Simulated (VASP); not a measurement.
# CsAu: cell size and functional

How much does the relaxed cell of CsAu depend on the functional? The starting structure is a measured crystal structure from the Crystallography Open Database. The first relaxation on each setting starts from this cell expanded by 3 % in volume.

Main program and level: VASP 6.6.1; Kohn-Sham DFT with plane waves and PAW; PBEsol, LDA, PBE, PBEsol + D3(BJ), r2SCAN and r2SCAN + rVV10.

### 1. Starting point

The structure is cubic, space group Pm-3m (No. 221). Conventional cell: a = 4.258 Å, b = 4.258 Å, c = 4.258 Å, α = 90.00°, β = 90.00°, γ = 90.00°. Au has 8 Cs at 3.69 Å nearest. Cs has 8 Au at 3.69 Å nearest. Farther neighbours are not listed.

### 2. Relaxation with PBEsol

PBEsol restores the gradient expansion of exchange and is tuned for the cells of solids. This run starts from the cell of an earlier relaxation, which isn't shown; the restart sets up the plane waves anew.

The input, INCAR:

```
SYSTEM = CsAu
PREC = Accurate
ENCUT = 450
EDIFF = 1E-06
NELM = 100
ISMEAR = 1
SIGMA = 0.15
LREAL = .FALSE.
ALGO = Normal
GGA = PS
NBANDS = 16
LASPH = .TRUE.
LORBIT = 11
LWAVE = .FALSE.
LCHARG = .FALSE.
KPAR = 4
IBRION = 2
NSW = 50
ISIF = 3
EDIFFG = -0.006
```

The input, POSCAR:

```
CsAu
1.0
    4.1673640147      0.0000000000      0.0000000000
    0.0000000000      4.1673640147      0.0000000000
    0.0000000000      0.0000000000      4.1673640147
Au Cs
1 1
Direct
    0.0000000000      0.0000000000      0.0000000000
    0.5000000000      0.5000000000      0.5000000000
```

The input, KPOINTS:

```
Automatic mesh
0
Gamma
10 10 10
0 0 0
```

Potentials, in the order of the species: Au and Cs_sv (PBE family, release 64).

Run with:

```console
$ mpirun -np 4 vasp_std
```

The log of the run:

```text
[banner, memory and clock lines left out]
running    4 mpi-ranks, on    1 nodes
 distrk:  each k-point on    1 cores,    4 groups
 distr:  one band on    1 cores,    1 groups

 POSCAR found type information on POSCAR AuCs
 POSCAR found :  2 types and       2 ions
|                                                                             |
|               ----> ADVICE to this user running VASP <----                  |
|                                                                             |
|     You enforced a specific xc type in the INCAR file but a different       |
|     [... a line on the potential file left out ...]
|     I HOPE YOU KNOW WHAT YOU ARE DOING!                                     |
|                                                                             |

 LDA part: xc-table for (Slater+PW92), standard interpolation
 POSCAR, INCAR and KPOINTS ok, starting setup
 FFT: planning ... GRIDC
 FFT: planning ... GRID_SOFT
 FFT: planning ... GRID
 WAVECAR not read
 entering main loop
       N       E                     dE             d eps       ncg     rms          rms(c)
DAV:   1     0.101891138589E+03    0.10189E+03   -0.82038E+03  1856   0.945E+02
DAV:   2    -0.743805907812E+00   -0.10263E+03   -0.97573E+02  2384   0.192E+02
DAV:   3    -0.531389499799E+01   -0.45701E+01   -0.45628E+01  2184   0.420E+01
DAV:   4    -0.534578156244E+01   -0.31887E-01   -0.31885E-01  2256   0.383E+00
DAV:   5    -0.534605122090E+01   -0.26966E-03   -0.26966E-03  2240   0.346E-01    0.257E+00
DAV:   6    -0.523715558575E+01    0.10890E+00   -0.27894E-01  1928   0.375E+00    0.875E-01
DAV:   7    -0.521475793298E+01    0.22398E-01   -0.22444E-02  2184   0.972E-01    0.467E-01
DAV:   8    -0.521014444259E+01    0.46135E-02   -0.13882E-02  2128   0.795E-01    0.177E-01
DAV:   9    -0.521031057120E+01   -0.16613E-03   -0.95162E-04  2024   0.189E-01    0.159E-02
DAV:  10    -0.521031641689E+01   -0.58457E-05   -0.13738E-05  2320   0.240E-02    0.974E-03
DAV:  11    -0.521031943119E+01   -0.30143E-05   -0.52410E-06  2160   0.151E-02    0.141E-03
DAV:  12    -0.521031965596E+01   -0.22478E-06   -0.37927E-07  1384   0.365E-03
   1 F= -.52103197E+01 E0= -.52103226E+01  d E =-.521032E+01
 curvature:   0.00 expect dE= 0.000E+00 dE for cont linesearch  0.000E+00
 trial: gam= 0.00000 g(F)=  0.000E+00 g(S)=  0.682E-05 ort = 0.000E+00 (trialstep = 0.100E+01)
 search vector abs. value=  0.682E-05
 reached required accuracy - stopping structural energy minimisation
```

The job ended after 26 s (4 MPI ranks of AMD EPYC 7R43, shared host; peak memory 0.67 GiB; 96 s of CPU time).

The logs omit lines about the potential files and the build; timing stands in the text.

From OUTCAR (step 2):

```text
ion  position               nearest neighbor table
   1  0.000  0.000  0.000-
   2  0.500  0.500  0.500-

  LATTYP: Found a simple cubic cell.
 ALAT       =     4.1673640147

 Subroutine GETGRP returns: Found 48 space group operations
 (whereof 48 operations were pure point group operations)

The static configuration has the point symmetry O_h .

 Found     56 irreducible k-points:

   k-points           NKPTS =     56   k-points in BZ     NKDIM =     56   number of bands    NBANDS=     16

   dimension x,y,z NGX =    30 NGY =   30 NGZ =   30
   dimension x,y,z NGXF=    60 NGYF=   60 NGZF=   60

   ENCUT  =  450.0 eV  33.07 Ry    5.75 a.u.   7.21  7.21  7.21*2*pi/ulx,y,z

   NELECT =      20.0000    total number of electrons

 k-points in reciprocal lattice and weights: Automatic mesh
   0.00000000  0.00000000  0.00000000       0.001
   0.10000000  0.00000000  0.00000000       0.006
   0.20000000  0.00000000  0.00000000       0.006
   0.30000000  0.00000000  0.00000000       0.006
   0.40000000  0.00000000  0.00000000       0.006
   0.50000000  0.00000000  0.00000000       0.003
   0.10000000  0.10000000  0.00000000       0.012
   0.20000000  0.10000000  0.00000000       0.024
   0.30000000  0.10000000  0.00000000       0.024
[...]
0.50000000  0.50000000  0.40000000       0.006
   0.50000000  0.50000000  0.50000000       0.001

 average (electrostatic) potential at core
       1 -69.3219       2 -48.4828

 E-fermi :   2.4474

 k-point     1 :       0.0000    0.0000    0.0000
  band No.  band energies     occupation
    ...
      6      -0.4294      2.00000
      7      -0.4294      2.00000
      8       0.0564      2.00000
      9       0.0564      2.00000
     10       0.0564      2.00000
     11       6.2625      0.00000
     12       6.2625      0.00000
     13       9.0642      0.00000
     14       9.0642      0.00000
     15       9.0642      0.00000
    ...

 k-point     2 :       0.1000    0.0000    0.0000
  band No.  band energies     occupation
    ...
      6      -0.4180      2.00000
      7      -0.3785      2.00000
      8       0.0598      2.00000
      9       0.0598      2.00000
     10       0.0603      2.00000
     11       6.2427      0.00000
     12       6.2552      0.00000
     13       8.6198      0.00000
     14       8.6428      0.00000
     15       8.6428      0.00000
    ...

 k-point     3 :       0.2000    0.0000    0.0000
  band No.  band energies     occupation
    ...
      6      -0.3720      2.00000
      7      -0.2432      2.00000
      8       0.0696      2.00000
      9       0.0696      2.00000
     10       0.0704      2.00000
     11       5.7781      0.00000
     12       6.2351      0.00000
     13       7.9217      0.00000
     14       7.9217      0.00000
     15       8.4684      0.00000
    ...

  Total        0.0097059      0.0097059      0.0097059     -0.0000000      0.0000000     -0.0000000
  in kB        0.2148633      0.2148633      0.2148633     -0.0000000      0.0000000     -0.0000000
  external PRESSURE =       0.2148633 kB  Pullay stress =       0.0000000 kB

  energy-cutoff  :      450.00
  volume of cell :       72.37
      direct lattice vectors                 reciprocal lattice vectors
     4.167364015  0.000000000  0.000000000     0.239959839  0.000000000  0.000000000
     0.000000000  4.167364015  0.000000000     0.000000000  0.239959839  0.000000000
     0.000000000  0.000000000  4.167364015     0.000000000  0.000000000  0.239959839

 POSITION                                       TOTAL-FORCE (eV/Angst)
 -----------------------------------------------------------------------------------
      0.00000      0.00000      0.00000         0.000000      0.000000      0.000000
      2.08368      2.08368      2.08368         0.000000      0.000000      0.000000
 -----------------------------------------------------------------------------------
    total drift:                                0.000000     -0.000000     -0.000000

  FREE ENERGIE OF THE ION-ELECTRON SYSTEM (eV)
  ---------------------------------------------------
  free  energy   TOTEN  =        -5.2103196560 eV

  energy  without entropy=       -5.2103283673  energy(sigma->0) =       -5.21032256

 reached required accuracy - stopping structural energy minimisation

 total charge
# of ion       s       p       d       tot
------------------------------------------
    1        0.823   0.023   8.805   9.651
    2        1.854   4.654   0.058   6.565
--------------------------------------------------
tot          2.677   4.676   8.863  16.216

[... 3 further parts left out ...]
```

The PAW data sets were made with PBE, which is usual practice but a small mismatch for other functionals. Methfessel-Paxton smearing is not meant for a cell with a gap. The run keeps the 48 symmetry operations of its start, so it cannot find a distortion of lower symmetry.

With PBEsol the relaxed cell holds 36.187 Å³ an atom, -6.25 % against the measured cell, with a = 4.167 Å.

### 3. Relaxation with LDA

LDA, the lowest rung, knows the local density alone. This run starts from the cell of an earlier relaxation, which isn't shown; the restart sets up the plane waves anew.

INCAR: that of step 2 with these lines changed.

```diff
@@ -9,3 +9,3 @@
 ALGO = Normal
-GGA = PS
+GGA = CA
 NBANDS = 16
```

The input, POSCAR:

```
CsAu
1.0
    4.0582595816      0.0000000000      0.0000000000
    0.0000000000      4.0582595816      0.0000000000
    0.0000000000      0.0000000000      4.0582595816
Au Cs
1 1
Direct
    0.0000000000      0.0000000000      0.0000000000
    0.5000000000      0.5000000000      0.5000000000
```

KPOINTS is that of step 2.

PAW data sets: Au and Cs_sv (LDA family, release 64).

Run with:

```console
$ mpirun -np 4 vasp_std
```

The log of the run:

```text
[banner, memory and clock lines left out]
running    4 mpi-ranks, on    1 nodes
[...]
LDA part: xc-table for (Slater(with rela. corr.)+CA(PZ))
 , standard interpolation
 POSCAR, INCAR and KPOINTS ok, starting setup
[...]
entering main loop
       N       E                     dE             d eps       ncg     rms          rms(c)
DAV:   1     0.102988941512E+03    0.10299E+03   -0.84132E+03  1816   0.961E+02
DAV:   2    -0.168675733257E+01   -0.10468E+03   -0.98306E+02  2320   0.199E+02
DAV:   3    -0.593109626703E+01   -0.42443E+01   -0.42372E+01  2216   0.423E+01
DAV:   4    -0.595890064296E+01   -0.27804E-01   -0.27803E-01  2112   0.369E+00
[...]
DAV:   9    -0.579711203185E+01    0.10997E-03   -0.87099E-04  1928   0.169E-01    0.163E-02
DAV:  10    -0.579711082665E+01    0.12052E-05   -0.13477E-05  2368   0.252E-02    0.998E-03
DAV:  11    -0.579711155514E+01   -0.72849E-06   -0.26881E-06  2232   0.990E-03
   1 F= -.57971116E+01 E0= -.57971145E+01  d E =-.579711E+01
[...]
reached required accuracy - stopping structural energy minimisation
```

Run time: 15 s. Hardware: 4 MPI ranks; peak memory 0.59 GiB; 57 s of CPU time.

From OUTCAR (step 3):

```text
  Total        0.0036228      0.0036228      0.0036228      0.0000000      0.0000000      0.0000000
  in kB        0.0868427      0.0868427      0.0868427      0.0000000      0.0000000      0.0000000
  external PRESSURE =       0.0868427 kB  Pullay stress =       0.0000000 kB

 POSITION                                       TOTAL-FORCE (eV/Angst)
 -----------------------------------------------------------------------------------
      0.00000      0.00000      0.00000         0.000000      0.000000      0.000000
      2.02913      2.02913      2.02913         0.000000      0.000000      0.000000
 -----------------------------------------------------------------------------------
    total drift:                                0.000000      0.000000      0.000000

  FREE ENERGIE OF THE ION-ELECTRON SYSTEM (eV)
  ---------------------------------------------------
  free  energy   TOTEN  =        -5.7971115551 eV

  energy  without entropy=       -5.7971203473  energy(sigma->0) =       -5.79711449

[... 2 parts as in an earlier step ...]

[... 2 further parts left out ...]
[key lines of the parts left out:]
E-fermi :   3.0084
```

With LDA the relaxed cell holds 33.419 Å³ an atom, -13.42 % against the measured cell, with a = 4.058 Å. That is -7.65 % from PBEsol.

### 4. Relaxation with PBE

PBE, the usual starting point, adds the gradient of the density. This run starts from the cell of an earlier relaxation, which isn't shown; the restart sets up the plane waves anew.

INCAR: that of step 3 with these lines changed.

```diff
@@ -9,3 +9,3 @@
 ALGO = Normal
-GGA = CA
+GGA = PE
 NBANDS = 16
```

The input, POSCAR:

```
CsAu
1.0
    4.3787627526      0.0000000000      0.0000000000
    0.0000000000      4.3787627526      0.0000000000
    0.0000000000      0.0000000000      4.3787627526
Au Cs
1 1
Direct
    0.0000000000      0.0000000000      0.0000000000
    0.5000000000      0.5000000000      0.5000000000
```

KPOINTS is that of step 3.

Potentials, in the order of the species: Au and Cs_sv (PBE family, release 64).

Run with:

```console
$ mpirun -np 4 vasp_std
```

The log of the run:

```text
[banner, memory and clock lines left out]
running    4 mpi-ranks, on    1 nodes
[...]
LDA part: xc-table for (Slater+PW92), standard interpolation
 POSCAR, INCAR and KPOINTS ok, starting setup
[...]
entering main loop
       N       E                     dE             d eps       ncg     rms          rms(c)
DAV:   1     0.103465052011E+03    0.10347E+03   -0.79576E+03  1840   0.928E+02
DAV:   2     0.122069389624E+00   -0.10334E+03   -0.97774E+02  2432   0.189E+02
DAV:   3    -0.475958754727E+01   -0.48817E+01   -0.48735E+01  2208   0.430E+01
DAV:   4    -0.479702046784E+01   -0.37433E-01   -0.37430E-01  2240   0.411E+00
[...]
DAV:  10    -0.471814226568E+01   -0.97044E-05   -0.20531E-05  2352   0.302E-02    0.104E-02
DAV:  11    -0.471814877199E+01   -0.65063E-05   -0.86343E-06  2024   0.196E-02    0.204E-03
DAV:  12    -0.471814914673E+01   -0.37474E-06   -0.15181E-07  1696   0.248E-03
   1 F= -.47181491E+01 E0= -.47181530E+01  d E =-.471815E+01
[...]
reached required accuracy - stopping structural energy minimisation
```

Elapsed: 24 s, on 4 MPI ranks; peak memory 0.7 GiB; 88 s of CPU time.

OUTCAR, selected parts (step 4):

```text
  Total       -0.0038063     -0.0038063     -0.0038063      0.0000000     -0.0000000      0.0000000
  in kB       -0.0726381     -0.0726381     -0.0726381      0.0000000     -0.0000000      0.0000000
  external PRESSURE =      -0.0726381 kB  Pullay stress =       0.0000000 kB

 POSITION                                       TOTAL-FORCE (eV/Angst)
 -----------------------------------------------------------------------------------
      0.00000      0.00000      0.00000         0.000000      0.000000      0.000000
      2.18938      2.18938      2.18938         0.000000      0.000000      0.000000
 -----------------------------------------------------------------------------------
    total drift:                                0.000000     -0.000000     -0.000000

  FREE ENERGIE OF THE ION-ELECTRON SYSTEM (eV)
  ---------------------------------------------------
  free  energy   TOTEN  =        -4.7181491467 eV

  energy  without entropy=       -4.7181605584  energy(sigma->0) =       -4.71815295

[... 2 parts as in an earlier step ...]

[... 2 further parts left out ...]
[key lines of the parts left out:]
E-fermi :   1.6319
```

With PBE the relaxed cell holds 41.978 Å³ an atom, +8.75 % against the measured cell, with a = 4.379 Å. That is +16.00 % from PBEsol.

### 5. Relaxation with PBEsol + D3(BJ)

D3 with Becke-Johnson damping keeps a finite attraction at short range. This run starts from the cell of an earlier relaxation, which isn't shown; the restart sets up the plane waves anew.

INCAR: that of step 4 with these lines changed.

```diff
@@ -9,3 +9,4 @@
 ALGO = Normal
-GGA = PE
+GGA = PS
+IVDW = 12
 NBANDS = 16
```

The input, POSCAR:

```
CsAu
1.0
    4.0329872738      0.0000000000      0.0000000000
    0.0000000000      4.0329872738      0.0000000000
    0.0000000000      0.0000000000      4.0329872738
Au Cs
1 1
Direct
    0.0000000000      0.0000000000      0.0000000000
    0.5000000000      0.5000000000      0.5000000000
```

KPOINTS is that of step 4.

Run with:

```console
$ mpirun -np 4 vasp_std
```

The log of the run:

```text
[banner, memory and clock lines left out]
running    4 mpi-ranks, on    1 nodes
[...]
[... a notice as in an earlier step ...]

 LDA part: xc-table for (Slater+PW92), standard interpolation
 POSCAR, INCAR and KPOINTS ok, starting setup
[...]
entering main loop
       N       E                     dE             d eps       ncg     rms          rms(c)
DAV:   1     0.990347636104E+02    0.99035E+02   -0.83534E+03  1848   0.957E+02
DAV:   2    -0.117282769052E+01   -0.10021E+03   -0.94096E+02  2328   0.195E+02
DAV:   3    -0.530916506594E+01   -0.41363E+01   -0.41291E+01  2216   0.416E+01
DAV:   4    -0.533469437561E+01   -0.25529E-01   -0.25528E-01  2184   0.352E+00
[...]
DAV:  10    -0.517197330937E+01    0.10665E-05   -0.17481E-05  2368   0.286E-02    0.999E-03
DAV:  11    -0.517197530009E+01   -0.19907E-05   -0.52351E-06  2144   0.155E-02    0.183E-03
DAV:  12    -0.517197547942E+01   -0.17933E-06   -0.66420E-07  1544   0.495E-03
   1 F= -.59107508E+01 E0= -.59107537E+01  d E =-.591075E+01
[...]
reached required accuracy - stopping structural energy minimisation
```

Wall time 24 s (4 MPI ranks); peak memory 0.63 GiB.

From OUTCAR (step 5):

```text
 Edisp (eV)   -0.73878

  Total       0.00944     0.00944     0.00944    -0.00000    -0.00000    -0.00000
  in kB       0.23068     0.23068     0.23068    -0.00000    -0.00000    -0.00000
  external pressure =        0.23 kB  Pullay stress =        0.00 kB

 POSITION                                       TOTAL-FORCE (eV/Angst)
 -----------------------------------------------------------------------------------
      0.00000      0.00000      0.00000         0.000000      0.000000      0.000000
      2.01649      2.01649      2.01649         0.000000      0.000000      0.000000
 -----------------------------------------------------------------------------------
    total drift:                               -0.000000      0.000000      0.000000

  FREE ENERGIE OF THE ION-ELECTRON SYSTEM (eV)
  ---------------------------------------------------
  free  energy   TOTEN  =        -5.9107507660 eV

  energy  without entropy=       -5.9107595649  energy(sigma->0) =       -5.91075370

[... 2 parts as in an earlier step ...]

[... 2 further parts left out ...]
[key lines of the parts left out:]
E-fermi :   3.2115
```

With PBEsol + D3(BJ) the relaxed cell holds 32.798 Å³ an atom, -15.03 % against the measured cell, with a = 4.033 Å. That is -9.36 % from PBEsol.

(Continued in part 2 of 2.)

[Lines on the potential files, build, host, timing and source positions are cut from VASP's logs without a mark.]

[Logs are printed without paths, hosts, clocks, repeated set-up lines and the standing remarks that a program may print on its own settings, such as how far it seeks lower states.]

[Hosts, paths, dates, database ids (printed as entryN), source tags and the programs' standing remarks are cut or masked in the printed files.]
